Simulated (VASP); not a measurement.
# LiIn3 (Pm-3m) in VASP: notebook, part 3 of 3

VASP 6.6.1.

### 6 Single point, r2SCAN

Input file POSCAR:

```
LiIn3
1.0
    4.4928499200      0.0000000000      0.0000000000
    0.0000000000      4.4928499200      0.0000000000
    0.0000000000      0.0000000000      4.4928499200
Li In
1 3
Direct
    0.5000000000      0.5000000000      0.5000000000
    0.5000000000      0.0000000000      0.0000000000
    0.0000000000      0.5000000000      0.0000000000
    0.0000000000      0.0000000000      0.5000000000
```

Input file INCAR.step1:

```
PREC = Accurate
ENCUT = 520
ISMEAR = 0
SIGMA = 0.1
LREAL = False
LASPH = True
NELM = 60
NBANDS = 29
GGA = PE
ALGO = Normal
EDIFF = 1E-4
LWAVE = True
LCHARG = False
```

Input file INCAR.step2:

```
PREC = Accurate
ENCUT = 520
EDIFF = 1E-7
ISMEAR = 0
SIGMA = 0.1
LREAL = False
LASPH = True
NELM = 60
ALGO = Normal
ISIF = 2
LWAVE = False
LCHARG = False
METAGGA = R2SCAN
LMIXTAU = True
NBANDS = 29
ISTART = 1
```

Input file KPOINTS:

```
Automatic mesh
0
Gamma
  6 6 6
```

Potentials or basis: VASP PAW PBE potentials, release 64 (Li_sv, In_d).

Command:

```
> cat potpaw_PBE.64/Li_sv/POTCAR potpaw_PBE.64/In_d/POTCAR > POTCAR
> cp INCAR.step1 INCAR
> mpirun -np 1 vasp_std > vasp.out
> cp INCAR.step2 INCAR
> mpirun -np 1 vasp_std > vasp.out
```

OUTCAR:

```text
PREC = Accurate
   ENCUT = 520
   EDIFF = 1E-7
   ISMEAR = 0
   LREAL = False
   LASPH = True
   NELM = 60
   ISIF = 2
   METAGGA = R2SCAN
   ISTART = 1

 ion  position               nearest neighbor table
   1  0.500  0.500  0.500-   2 3.18   3 3.18   4 3.18   2 3.18   3 3.18   2 3.18   4 3.18   2 3.18
                             3 3.18   4 3.18   3 3.18   4 3.18
   2  0.500  0.000  0.000-   1 3.18   3 3.18   4 3.18   1 3.18   4 3.18   1 3.18   3 3.18   1 3.18
                             3 3.18   4 3.18   4 3.18   3 3.18
   3  0.000  0.500  0.000-   1 3.18   2 3.18   4 3.18   1 3.18   4 3.18   2 3.18   4 3.18   4 3.18
                             1 3.18   2 3.18   1 3.18   2 3.18
   4  0.000  0.000  0.500-   1 3.18   2 3.18   3 3.18   2 3.18   3 3.18   1 3.18   3 3.18   3 3.18
                             1 3.18   2 3.18   2 3.18   1 3.18

  LATTYP: Found a simple cubic cell.
 ALAT       =     4.4928499200

  Lattice vectors:

 A1 = (   4.4928499200,   0.0000000000,   0.0000000000)
 A2 = (   0.0000000000,   4.4928499200,   0.0000000000)
 A3 = (   0.0000000000,   0.0000000000,   4.4928499200)

Analysis of symmetry for initial positions (statically):
=====================================================================
 Subroutine PRICEL returns:
 Original cell was already a primitive cell.

 Routine SETGRP: Setting up the symmetry group for a
 simple cubic supercell.

 Subroutine GETGRP returns: Found 48 space group operations
 (whereof 48 operations were pure point group operations)
 out of a pool of 48 trial point group operations.

The static configuration has the point symmetry O_h .

Analysis of symmetry for dynamics (positions and initial velocities):
=====================================================================
 Subroutine PRICEL returns:
 Original cell was already a primitive cell.

[... 122 lines left out ...]
   EFERMI_NEDOS =   21; number of points for ismear=-14 and -15
   IALGO  =     38    algorithm
   IMIX   =      4    mixing-type and parameters
     AMIX     =   0.40;   BMIX     =  1.00
     AMIX_MAG =   1.60;   BMIX_MAG =  1.00
  volume/ion in A,a.u.               =      22.67       153.00
  Fermi-wavevector in a.u.,A,eV,Ry     =   1.266590  2.393508 21.827146  1.604250
  Thomas-Fermi vector in A             =   2.399783
   LORBIT       =      0    0 simple, 1 ext, 2 COOP (PROOUT), +10 PAW based schemes
   METAGGA = R2SCAN    functional components
   LHFCALC =     F    Hartree Fock is set to
   AEXX    =    0.0000 exact exchange contribution
   IVDW    =     0    specifies the selected vdW correction
   LEPSILON=     F    determine dielectric tensor
   LRPA    =     F    only Hartree local field effects (RPA)
 non-spin polarized calculation
 Gauss-broadening in eV      SIGMA  =   0.10
  energy-cutoff  :      520.00
  volume of cell :       90.69
 maximum number of plane-waves:      2469
 NGX is ok and might be reduce to    36
   NGX = 17   NGY = 17   NGZ = 17

 number of electron      42.0000048 magnetization

 Free energy of the ion-electron system (eV)
  ---------------------------------------------------
  ext. energy  EPLUGINS =         0.00000000
  ---------------------------------------------------
  free energy    TOTEN  =       -70.83335424 eV

  energy without entropy =      -70.81048999  energy(sigma->0) =      -70.82192212

 E-fermi :   7.0120     XC(G=0): -10.7572

 val. band max:        7.0042460313   @ k =   0.3333   0.1667   0.1667
 cond. band min:       7.0315606831   @ k =   0.3333   0.3333   0.3333
 fundamental gap:      0.0273146517
 Fermi energy:         7.0119802789

 k-point     1 :       0.0000    0.0000    0.0000
  band No.  band energies     occupation
      1     -41.8443      2.00000
      2      -8.5886      2.00000
      3      -8.5886      2.00000
      4      -8.5886      2.00000
      5      -8.5804      2.00000
      6      -8.3680      2.00000
[... 629 lines left out ...]
     28      17.9165      0.00000
     29      17.9165      0.00000

------------------------ aborting loop because EDIFF is reached ----------------------------------------

  FORCE on cell =-STRESS in cart. coord.  units (eV):
  Direction    XX          YY          ZZ          XY          YZ          ZX
  --------------------------------------------------------------------------------------
  -------------------------------------------------------------------------------------
  Total        0.4233218      0.4233218      0.4233218      0.0000000      0.0000000     -0.0000000
  in kB        7.4785162      7.4785162      7.4785162      0.0000000      0.0000000     -0.0000000
  external PRESSURE =       7.4785162 kB  Pullay stress =       0.0000000 kB

 VOLUME and BASIS-vectors are now :
 -----------------------------------------------------------------------------
  energy-cutoff  :      520.00
  volume of cell :       90.69
      direct lattice vectors                 reciprocal lattice vectors
     4.492849920  0.000000000  0.000000000     0.222575875  0.000000000  0.000000000
     0.000000000  4.492849920  0.000000000     0.000000000  0.222575875  0.000000000
     0.000000000  0.000000000  4.492849920     0.000000000  0.000000000  0.222575875

 POSITION                                       TOTAL-FORCE (eV/Angst)
 -----------------------------------------------------------------------------------
      2.24642      2.24642      2.24642         0.000000      0.000000      0.000000
      2.24642      0.00000      0.00000         0.000000      0.000000      0.000000
      0.00000      2.24642      0.00000         0.000000      0.000000      0.000000
      0.00000      0.00000      2.24642         0.000000      0.000000      0.000000
 -----------------------------------------------------------------------------------
    total drift:                                0.000000      0.000000     -0.000000

  FREE ENERGIE OF THE ION-ELECTRON SYSTEM (eV)
  ---------------------------------------------------
  free  energy   TOTEN  =       -70.8333542404 eV

  energy  without entropy=      -70.8104899949  energy(sigma->0) =      -70.82192212
```

OSZICAR.step1:

```text
N       E                     dE             d eps       ncg     rms          rms(c)
DAV:   1     0.385680671277E+03    0.38568E+03   -0.20370E+04  1160   0.196E+03
DAV:   2     0.281246557396E+02   -0.35756E+03   -0.35061E+03  1160   0.451E+02
DAV:   3    -0.774943982328E+01   -0.35874E+02   -0.35453E+02  1633   0.161E+02
DAV:   4    -0.100067409235E+02   -0.22573E+01   -0.22165E+01  1867   0.359E+01
DAV:   5    -0.102359453362E+02   -0.22920E+00   -0.22912E+00  1761   0.620E+00    0.508E+00
DAV:   6    -0.101044300805E+02    0.13152E+00   -0.30199E-01  1622   0.734E+00    0.242E+00
DAV:   7    -0.100808543192E+02    0.23576E-01   -0.78342E-02  1519   0.329E+00    0.521E-01
DAV:   8    -0.100791964999E+02    0.16578E-02   -0.75037E-03  1750   0.101E+00    0.821E-02
DAV:   9    -0.100792237484E+02   -0.27249E-04   -0.31413E-04  1267   0.196E-01
   1 F= -.10079224E+02 E0= -.10067357E+02  d E =-.237338E-01
```

Run time: 1.9 min. Hardware: 1 thread of Intel Xeon 6975P-C (Granite Rapids), shared host; peak memory 0.23 GiB.

What came out:

```
Free energy            : -70.8334 eV
Band gap on the k mesh : zero (bands 21 and 22 overlap by 5.37 eV)
```

Caveat: the cutoff is under 1.25 times the usual one of these potentials, so pressure, stress and relaxed cells hold a basis-set (Pulay) error; the PAW data sets were made with another functional, which shifts forces and pressure a little; spin-orbit coupling is left out, which moves the levels of the heavy elements.

### 7 The runs side by side

| k mesh | gap on the mesh (eV) |
| --- | --- |
| 1 × 1 × 1 | none |
| 2 × 2 × 2 | none |
| 4 × 4 × 4 | none |
| 4 × 4 × 4, shifted | none |
| 6 × 6 × 6 | none |

Alike in all rows: task single point; level r2SCAN; potentials or basis VASP PAW PBE potentials, release 64 (Li_sv, In_d); no spin polarisation; cell as given; cutoff (eV) 520; smearing gaussian 0.1 eV.

Caveats: some runs use coarse meshes; the cutoff is under 1.25 times the usual one of these potentials, so pressure, stress and relaxed cells hold a basis-set (Pulay) error; the PAW data sets were made with another functional, which shifts forces and pressure a little; spin-orbit coupling is left out, which moves the levels of the heavy elements.

Total energies depend on the potentials used, so only differences within one code and one set of settings carry meaning.

The gap in the log of VASP goes by the Fermi energy; the results here count the filled bands.